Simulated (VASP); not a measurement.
# TaCuN2 (R-3m) in VASP: a series of runs, part 3 of 3

VASP 6.6.1.

### 4 Single point, PBEsol (biaxial strain in the a-b plane: +2.0 %)

Input file INCAR:

```
SYSTEM = TaCuN2
PREC = Accurate
ENCUT = 520
EDIFF = 1E-7
ISMEAR = 0
SIGMA = 0.02
LREAL = .FALSE.
LASPH = .TRUE.
NELM = 60
ALGO = Normal
ISIF = 2
LWAVE = .FALSE.
LCHARG = .FALSE.
GGA = PS
NBANDS = 60
```

Input file KPOINTS:

```
regular mesh
0
G
  12 12 2
  0 0 0
```

Input file POSCAR:

```
TaCuN2
1.0
    3.1839755921      0.0000000000      0.0000000000
   -1.5919877960      2.7574037478      0.0000000000
    0.0000000000      0.0000000000     17.1344184208
Ta Cu N
3 3 6
Direct
    0.6666666667      0.3333333333      0.8333333333
    0.3333333333      0.6666666667      0.1666666667
    0.0000000000      0.0000000000      0.5000000000
    0.0000000000      0.0000000000      0.0000000000
    0.6666666667      0.3333333333      0.3333333333
    0.3333333333      0.6666666667      0.6666666667
    0.3333333333      0.6666666667      0.7727536935
    0.0000000000      0.0000000000      0.8939129732
    0.0000000000      0.0000000000      0.1060870268
    0.6666666667      0.3333333333      0.2272463065
    0.6666666667      0.3333333333      0.4394203602
    0.3333333333      0.6666666667      0.5605796398
```

Potentials or basis: VASP PAW PBE potentials, release 64 (Ta_pv, Cu, N).

Run with:

```
> cat potpaw_PBE.64/Ta_pv/POTCAR potpaw_PBE.64/Cu/POTCAR potpaw_PBE.64/N/POTCAR > POTCAR
> mpirun -np 1 vasp_std > vasp.out
```

OUTCAR:

```text
SYSTEM = TaCuN2
   PREC = Accurate
   ENCUT = 520
   EDIFF = 1E-7
   ISMEAR = 0
   LREAL = .FALSE.
   LASPH = .TRUE.
   NELM = 60
   ISIF = 2
   GGA = PS

 ion  position               nearest neighbor table
   1  0.667  0.333  0.833-   7 2.11   7 2.11   7 2.11   8 2.11   8 2.11   8 2.11
   2  0.333  0.667  0.167-  10 2.11  10 2.11  10 2.11   9 2.11   9 2.11   9 2.11
   3  0.000  0.000  0.500-  11 2.11  12 2.11  12 2.11  11 2.11  11 2.11  12 2.11
   4  0.000  0.000  0.000-   8 1.82   9 1.82
   5  0.667  0.333  0.333-  10 1.82  11 1.82
   6  0.333  0.667  0.667-   7 1.82  12 1.82
   7  0.333  0.667  0.773-   6 1.82   1 2.11   1 2.11   1 2.11
   8  0.000  0.000  0.894-   4 1.82   1 2.11   1 2.11   1 2.11
   9  0.000  0.000  0.106-   4 1.82   2 2.11   2 2.11   2 2.11
  10  0.667  0.333  0.227-   5 1.82   2 2.11   2 2.11   2 2.11
  11  0.667  0.333  0.439-   5 1.82   3 2.11   3 2.11   3 2.11
  12  0.333  0.667  0.561-   6 1.82   3 2.11   3 2.11   3 2.11

  LATTYP: Found a hexagonal cell.
 ALAT       =     3.1839755921
 C/A-ratio  =     5.3814540737

  Lattice vectors:

 A1 = (   3.1839755921,   0.0000000000,   0.0000000000)
 A2 = (  -1.5919877960,   2.7574037478,   0.0000000000)
 A3 = (   0.0000000000,   0.0000000000,  17.1344184208)

Analysis of symmetry for initial positions (statically):
=====================================================================
 Subroutine PRICEL returns following result:

  LATTYP: Found a trigonal (rhomboedric) cell.
 ALAT       =     6.0000129302
 COS(alpha) =     0.8591992099

  Lattice vectors:

 A1 = (   1.5919877964,  -0.9191345828,  -5.7114728081)
 A2 = (  -1.5919877967,  -0.9191345822,  -5.7114728046)
 A3 = (   0.0000000004,   1.8382691650,  -5.7114728081)

   3 primitive cells build up your supercell.

 Routine SETGRP: Setting up the symmetry group for a
 hexagonal supercell.

 Subroutine GETGRP returns: Found 12 space group operations
 (whereof 12 operations were pure point group operations)
 out of a pool of 24 trial point group operations.

The static configuration has the point symmetry D_3d.

Analysis of symmetry for dynamics (positions and initial velocities):
=====================================================================
 Subroutine PRICEL returns following result:

  LATTYP: Found a trigonal (rhomboedric) cell.
 ALAT       =     6.0000129302
 COS(alpha) =     0.8591992099

  Lattice vectors:

 A1 = (   1.5919877964,  -0.9191345828,  -5.7114728081)
 A2 = (  -1.5919877967,  -0.9191345822,  -5.7114728046)
 A3 = (   0.0000000004,   1.8382691650,  -5.7114728081)

   3 primitive cells build up your supercell.

 Routine SETGRP: Setting up the symmetry group for a
 hexagonal supercell.

 Subroutine GETGRP returns: Found 12 space group operations
 (whereof 12 operations were pure point group operations)
 out of a pool of 24 trial point group operations.

The dynamic configuration has the point symmetry D_3d.

 Subroutine INISYM returns: Found 12 space group operations
 (whereof 12 operations are pure point group operations),
 and found     3 'primitive' translations

[... 59 lines left out ...]
  0.333333  0.000000  0.000000      6.000000
  0.416667  0.000000  0.000000      6.000000
[... 16 lines left out ...]
  0.250000  0.000000  0.500000      6.000000
  0.333333  0.000000  0.500000      6.000000
 [... further k-points ...]
   k-points           NKPTS =     38   k-points in BZ     NKDIM =     38   number of bands    NBANDS=     60
   number of dos      NEDOS =    301   number of ions     NIONS =     12
   total plane-waves  NPLWV =  73728
   dimension x,y,z NGX =    24 NGY =   24 NGZ =  128
   dimension x,y,z NGXF=    48 NGYF=   48 NGZF=  256
   ions per type =               3   3   6
   NGX,Y,Z   is equivalent  to a cutoff of  12.53, 12.53, 12.42 a.u.
   NGXF,Y,Z  is equivalent  to a cutoff of  25.06, 25.06, 24.84 a.u.
 SYSTEM =  TaCuN2
   PREC   = accura    normal or accurate (medium, high low for compatibility)
   ISTART =      0    job   : 0-new  1-cont  2-samecut
   ICHARG =      2    charge: 1-file 2-atom 10-const
   ISPIN  =      1    spin polarized calculation?
   LNONCOLLINEAR =      F non collinear calculations
   LSORBIT =      F    spin-orbit coupling
   LASPH  =      T    aspherical Exc in radial PAW
   ENCUT  =  520.0 eV  38.22 Ry    6.18 a.u.   5.92  5.92 31.86*2*pi/ulx,y,z
   NELM   =     60;   NELMIN=  2; NELMDL= -5     # of ELM steps
   EDIFF  = 0.1E-06   stopping-criterion for ELM
   LREAL  =      F    real-space projection
   EDIFFG = 0.1E-05   stopping-criterion for IOM
   NSW    =      0    number of steps for IOM
   IBRION =     -1    ionic relax: 0-MD 1-quasi-New 2-CG
   NFREE  =      0    steps in history (QN), initial steepest desc. (CG)
   ISIF   =      2    stress and relaxation
   ISYM   =      2    0-nonsym 1-usesym 2-fastsym
   POTIM  = 0.5000    time-step for ionic-motion
   TEBEG  =    0.0;   TEEND  =   0.0 temperature during run
   PSTRESS=    0.0 pullay stress
   NELECT =      96.0000    total number of electrons
   NUPDOWN=      -1.0000    fix difference up-down
   EMIN   =  10.00;   EMAX   =-10.00  energy-range for DOS
   EFERMI =   0.00;   METHOD = LEGACY
   ISMEAR =     0;   SIGMA  =   0.02  broadening in eV -4-tet -1-fermi 0-gaus
   EFERMI_NEDOS =   21; number of points for ismear=-14 and -15
   IALGO  =     38    algorithm
   IMIX   =      4    mixing-type and parameters
     AMIX     =   0.40;   BMIX     =  1.00
     AMIX_MAG =   1.60;   BMIX_MAG =  1.00
  volume/ion in A,a.u.               =      12.54        84.60
  Fermi-wavevector in a.u.,A,eV,Ry     =   1.409458  2.663489 27.028945  1.986571
  Thomas-Fermi vector in A             =   2.531512
   LORBIT       =      0    0 simple, 1 ext, 2 COOP (PROOUT), +10 PAW based schemes
   GGA     = PS    functional components
   LHFCALC =     F    Hartree Fock is set to
   AEXX    =    0.0000 exact exchange contribution
   IVDW    =     0    specifies the selected vdW correction
   LEPSILON=     F    determine dielectric tensor
   LRPA    =     F    only Hartree local field effects (RPA)
 non-spin polarized calculation
 Gauss-broadening in eV      SIGMA  =   0.02
  energy-cutoff  :      520.00
  volume of cell :      150.43
 maximum number of plane-waves:      4084
 NGX is ok and might be reduce to    24
   NGX = 11   NGY = 11   NGZ = 63

 number of electron      96.0000034 magnetization

 Free energy of the ion-electron system (eV)
  ---------------------------------------------------
  ext. energy  EPLUGINS =         0.00000000
  ---------------------------------------------------
  free energy    TOTEN  =      -109.31621595 eV

  energy without entropy =     -109.31621595  energy(sigma->0) =     -109.31621595

 E-fermi :   5.1615     XC(G=0): -11.6840

 val. band max:        4.9939163348   @ k =   0.0000   0.0000   0.5000
 cond. band min:       5.4189751921   @ k =   0.5000   0.0000   0.5000
 fundamental gap:      0.4250588573
 Fermi energy:         5.1615062413

 k-point     1 :       0.0000    0.0000    0.0000
  band No.  band energies     occupation
      1     -30.5756      2.00000
      2     -30.5756      2.00000
      3     -30.5752      2.00000
      4     -30.2777      2.00000
      5     -30.2777      2.00000
      6     -30.2777      2.00000
[... 1501 lines left out ...]
     59       8.8274      0.00000
     60       9.1987      0.00000

 [... further k-points ...]
[... 5 lines left out ...]
  --------------------------------------------------------------------------------------
  -------------------------------------------------------------------------------------
  Total       -7.0996011     -7.0996011      2.0505404     -0.0000000      0.0000000      0.0000000
  in kB      -75.6144977    -75.6144977     21.8393375     -0.0000000      0.0000000      0.0000000
  external PRESSURE =     -43.1298860 kB  Pullay stress =       0.0000000 kB

 VOLUME and BASIS-vectors are now :
 -----------------------------------------------------------------------------
  energy-cutoff  :      520.00
  volume of cell :      150.43
      direct lattice vectors                 reciprocal lattice vectors
     3.183975592  0.000000000  0.000000000     0.314072759  0.181329992  0.000000000
    -1.591987796  2.757403748  0.000000000     0.000000000  0.362659984  0.000000000
     0.000000000  0.000000000 17.134418421     0.000000000  0.000000000  0.058362063

 POSITION                                       TOTAL-FORCE (eV/Angst)
 -----------------------------------------------------------------------------------
      1.59199      0.91913     14.27868        -0.000000     -0.000000     -0.000000
     -0.00000      1.83827      2.85574        -0.000000     -0.000000     -0.000000
      0.00000      0.00000      8.56721        -0.000000     -0.000000     -0.000000
      0.00000      0.00000      0.00000        -0.000000     -0.000000     -0.000000
      1.59199      0.91913      5.71147        -0.000000     -0.000000     -0.000000
     -0.00000      1.83827     11.42295        -0.000000     -0.000000     -0.000000
     -0.00000      1.83827     13.24069        -0.000000     -0.000000      0.293190
      0.00000      0.00000     15.31668         0.000000     -0.000000     -0.293190
      0.00000      0.00000      1.81774         0.000000      0.000000      0.293190
      1.59199      0.91913      3.89373        -0.000000     -0.000000     -0.293190
      1.59199      0.91913      7.52921         0.000000      0.000000      0.293190
     -0.00000      1.83827      9.60521        -0.000000      0.000000     -0.293190
 -----------------------------------------------------------------------------------
    total drift:                                0.000000      0.000000      0.000000

  FREE ENERGIE OF THE ION-ELECTRON SYSTEM (eV)
  ---------------------------------------------------
  free  energy   TOTEN  =      -109.3162159499 eV

  energy  without entropy=     -109.3162159499  energy(sigma->0) =     -109.31621595
```

Run time: 5.7 min. Hardware: 1 thread of AMD EPYC 9R45 (Zen 5), shared host; peak memory 0.4 GiB.

What came out:

```
Free energy            : -109.3162 eV
Pressure               : -4.3 GPa
Largest force          : 0.293 eV/Å
Band gap on the k mesh : 0.43 eV
```

Forces in eV/Å, atoms in the order of the input:
```
Ta   0.000  0.000  0.000
Ta   0.000  0.000  0.000
Ta   0.000  0.000  0.000
Cu   0.000  0.000  0.000
Cu   0.000  0.000  0.000
Cu   0.000  0.000  0.000
N    0.000  0.000  0.293
N    0.000  0.000 -0.293
N    0.000  0.000  0.293
N    0.000  0.000 -0.293
N    0.000  0.000  0.293
N    0.000  0.000 -0.293
```

Stress tensor (GPa, compression positive):
```
-7.56  0.00  0.00
 0.00 -7.56  0.00
 0.00  0.00  2.18
```

Caveat: the cell differs from its parent crystal (biaxial strain in the a-b plane: +2.0 %); the stress differs along the axes, from -8 to 2 GPa; the PAW data sets were made with another functional, which shifts forces and pressure a little; spin-orbit coupling is left out, which moves the levels of the heavy elements.

### 5 Single point, PBEsol (biaxial strain in the a-b plane: +2.0 %, then relaxed in part)

Input file INCAR:

```
SYSTEM = TaCuN2
  PREC = Accurate
  ENCUT = 520
  EDIFF = 1E-7
  ISMEAR = 0
  SIGMA = 0.02
  LREAL = .FALSE.
  LASPH = .TRUE.
  NELM = 100
  ALGO = Normal
  ISIF = 2
  LWAVE = .FALSE.
  LCHARG = .TRUE.
  GGA = PS
  LELF = .TRUE.
  LVHAR = .TRUE.
  NBANDS = 60
```

KPOINTS is that of step 4.

Input file POSCAR:

```
TaCuN2
1.0
    3.1839755921      0.0000000000      0.0000000000
   -1.5919877960      2.7574037478      0.0000000000
    0.0000000000      0.0000000000     17.1584721179
Ta Cu N
3 3 6
Direct
    0.6666666667      0.3333333333      0.8333333333
    0.3333333333      0.6666666667      0.1666666667
    0.0000000000      0.0000000000      0.5000000000
    0.0000000000      0.0000000000      0.0000000000
    0.6666666667      0.3333333333      0.3333333333
    0.3333333333      0.6666666667      0.6666666667
    0.3333333333      0.6666666667      0.7732750238
    0.0000000000      0.0000000000      0.8933916429
    0.0000000000      0.0000000000      0.1066083571
    0.6666666667      0.3333333333      0.2267249762
    0.6666666667      0.3333333333      0.4399416905
    0.3333333333      0.6666666667      0.5600583095
```

Potentials or basis: VASP PAW PBE potentials, release 64 (Ta_pv, Cu, N).

Run with:

```
> cat potpaw_PBE.64/Ta_pv/POTCAR potpaw_PBE.64/Cu/POTCAR potpaw_PBE.64/N/POTCAR > POTCAR
> mpirun -np 1 vasp_std > vasp.out
```

OUTCAR:

```text
SYSTEM = TaCuN2
   PREC = Accurate
   ENCUT = 520
   EDIFF = 1E-7
   ISMEAR = 0
   LREAL = .FALSE.
   LASPH = .TRUE.
   NELM = 100
   ISIF = 2
   GGA = PS

 ion  position               nearest neighbor table
   1  0.667  0.333  0.833-   7 2.11   7 2.11   7 2.11   8 2.11   8 2.11   8 2.11
   2  0.333  0.667  0.167-  10 2.11  10 2.11  10 2.11   9 2.11   9 2.11   9 2.11
   3  0.000  0.000  0.500-  11 2.11  12 2.11  12 2.11  11 2.11  11 2.11  12 2.11
   4  0.000  0.000  0.000-   8 1.83   9 1.83
   5  0.667  0.333  0.333-  10 1.83  11 1.83
   6  0.333  0.667  0.667-   7 1.83  12 1.83
[... 1750 lines left out ...]
 -----------------------------------------------------------------------------
  energy-cutoff  :      520.00
  volume of cell :      150.64
      direct lattice vectors                 reciprocal lattice vectors
     3.183975592  0.000000000  0.000000000     0.314072759  0.181329992  0.000000000
    -1.591987796  2.757403748  0.000000000     0.000000000  0.362659984  0.000000000
     0.000000000  0.000000000 17.158472118     0.000000000  0.000000000  0.058280247

 POSITION                                       TOTAL-FORCE (eV/Angst)
 -----------------------------------------------------------------------------------
      1.59199      0.91913     14.29873        -0.000000      0.000000     -0.000000
     -0.00000      1.83827      2.85975        -0.000000      0.000000     -0.000000
      0.00000      0.00000      8.57924        -0.000000      0.000000     -0.000000
      0.00000      0.00000      0.00000        -0.000000      0.000000     -0.000000
      1.59199      0.91913      5.71949        -0.000000      0.000000     -0.000000
     -0.00000      1.83827     11.43898        -0.000000      0.000000     -0.000000
     -0.00000      1.83827     13.26822         0.000000     -0.000000     -0.002901
      0.00000      0.00000     15.32924         0.000000      0.000000      0.002901
      0.00000      0.00000      1.82924         0.000000     -0.000000     -0.002901
      1.59199      0.91913      3.89025        -0.000000      0.000000      0.002901
      1.59199      0.91913      7.54873        -0.000000      0.000000     -0.002901
     -0.00000      1.83827      9.60974         0.000000      0.000000      0.002901
 -----------------------------------------------------------------------------------
    total drift:                                0.000000      0.000000      0.000000

  FREE ENERGIE OF THE ION-ELECTRON SYSTEM (eV)
  ---------------------------------------------------
  free  energy   TOTEN  =      -109.3262693754 eV

  energy  without entropy=     -109.3262693754  energy(sigma->0) =     -109.32626938
```

OSZICAR:

```text
N       E                     dE             d eps       ncg     rms          rms(c)
DAV:   1     0.116664134510E+04    0.11666E+04   -0.45237E+04  4584   0.201E+03
DAV:   2     0.738066913003E+02   -0.10928E+04   -0.10309E+04  4780   0.542E+02
DAV:   3    -0.115331532665E+03   -0.18914E+03   -0.17640E+03  6304   0.219E+02
DAV:   4    -0.133509352574E+03   -0.18178E+02   -0.17597E+02  7288   0.709E+01
DAV:   5    -0.133967762595E+03   -0.45841E+00   -0.44951E+00  7328   0.135E+01    0.539E+01
DAV:   6    -0.121757200086E+03    0.12211E+02   -0.23282E+02  6400   0.174E+02    0.281E+01
DAV:   7    -0.108699900067E+03    0.13057E+02   -0.78197E+01  6320   0.146E+02    0.144E+01
DAV:   8    -0.109524598600E+03   -0.82470E+00   -0.17153E+01  6964   0.227E+01    0.583E+00
DAV:   9    -0.109410542564E+03    0.11406E+00   -0.15041E+00  7580   0.844E+00    0.234E+00
DAV:  10    -0.109333146159E+03    0.77396E-01   -0.56822E-01  6672   0.143E+01    0.864E-01
DAV:  11    -0.109329126511E+03    0.40196E-02   -0.12150E-01  7108   0.718E+00    0.469E-01
DAV:  12    -0.109326138089E+03    0.29884E-02   -0.21506E-02  6880   0.258E+00    0.102E-01
DAV:  13    -0.109326346439E+03   -0.20835E-03   -0.46667E-03  7208   0.491E-01    0.760E-02
DAV:  14    -0.109326299172E+03    0.47267E-04   -0.93599E-04  7408   0.208E-01    0.498E-02
DAV:  15    -0.109326268679E+03    0.30492E-04   -0.15361E-04  7188   0.169E-01    0.640E-03
DAV:  16    -0.109326269455E+03   -0.77558E-06   -0.25509E-05  6860   0.227E-02    0.363E-03
DAV:  17    -0.109326269375E+03    0.79419E-07   -0.78889E-07  5656   0.686E-03
   1 F= -.10932627E+03 E0= -.10932627E+03  d E =-.158472E-16
```

Wall time 5.4 min (1 thread of AMD EPYC 9R45 (Zen 5), shared host); peak memory 0.4 GiB.

What came out:

| Property | Result |
| --- | --- |
| Free energy | -109.3263 eV |
| Pressure | -4.3 GPa |
| Band gap on the k mesh | 0.48 eV |

Forces on the atoms (eV/Å):
```
Ta   0.000  0.000  0.000
Ta   0.000  0.000  0.000
Ta   0.000  0.000  0.000
Cu   0.000  0.000  0.000
Cu   0.000  0.000  0.000
Cu   0.000  0.000  0.000
N    0.000  0.000 -0.003
N    0.000  0.000  0.003
N    0.000  0.000 -0.003
N    0.000  0.000  0.003
N    0.000  0.000 -0.003
N    0.000  0.000  0.003
```

Levels at points of the mesh, in eV from the valence-band top:
```tsv
k point	band 44	band 45	band 46	band 47	band 48	band 49	band 50	band 51	band 52	band 53
(0.00, 0.00, 0.00)	-1.11	-0.21	-0.21	-0.21	-0.21	1.05	1.05	1.05	1.05	1.10
(0.50, 0.00, 0.00)	-0.94	-0.84	-0.84	-0.71	-0.71	0.72	0.72	1.26	2.80	2.80
(0.00, 0.00, 0.50)	-0.71	-0.71	-0.71	0.00	0.00	1.03	1.03	1.09	1.09	1.09
(0.50, 0.00, 0.50)	-1.02	-0.93	-0.93	-0.68	-0.42	0.48	1.08	1.08	2.79	2.84
```

Caveat: the cell differs from its parent crystal (biaxial strain in the a-b plane: +2.0 %, then relaxed in part); the stress differs along the axes, from -7 to 1 GPa; the PAW data sets were made with another functional, which shifts forces and pressure a little; spin-orbit coupling is left out, which moves the levels of the heavy elements.

### 6 Overview

```csv
task,potentials or basis,cell,k mesh,cutoff (eV),smearing,gap on the mesh (eV),pressure (GPa),largest force (eV/Å)
single point,"VASP PAW PBE potentials, release 64 (Ta_sv_GW, Cu_sv_GW, N)","a = 3.215, b = 3.215, c = 17.066 Å, angles 90.0, 90.0, 120.0°, 12 atoms, atomic positions A",12 × 12 × 2,820,gaussian 0.02 eV,0.51,-7.4,0.01
relaxation of cell and atoms,"VASP PAW PBE potentials, release 64 (Ta_pv, Cu, N)","relaxed to 15 GPa from a = 5.955 Å, angles 29.7°, 4 atoms, atomic positions B",12 × 12 × 12,600,gaussian 0.01 eV,0.21,15.0,0.01
single point,"VASP PAW PBE potentials, release 64 (Ta_pv, Cu, N)","a = 3.184, b = 3.184, c = 17.134 Å, angles 90.0, 90.0, 120.0°, 12 atoms, atomic positions C",12 × 12 × 2,520,gaussian 0.02 eV,0.43,-4.3,0.29
single point,"VASP PAW PBE potentials, release 64 (Ta_pv, Cu, N)","a = 3.184, b = 3.184, c = 17.158 Å, angles 90.0, 90.0, 120.0°, 12 atoms, atomic positions D",12 × 12 × 2,520,gaussian 0.02 eV,0.48,-4.3,-
```

Alike in all rows: level PBEsol; no spin polarisation.

Caveats: the PAW data sets were made with another functional, which shifts forces and pressure a little; spin-orbit coupling is left out, which moves the levels of the heavy elements; the stress differs along the axes, from -11 to -0 GPa (at least some runs); the cell is relaxed towards a set pressure, so the run minimises the enthalpy, not the energy (at least some runs); the stress differs along the axes, from -8 to 2 GPa (at least some runs); the stress differs along the axes, from -7 to 1 GPa (at least some runs).

Absolute energies hang on the potentials; compare differences alone.
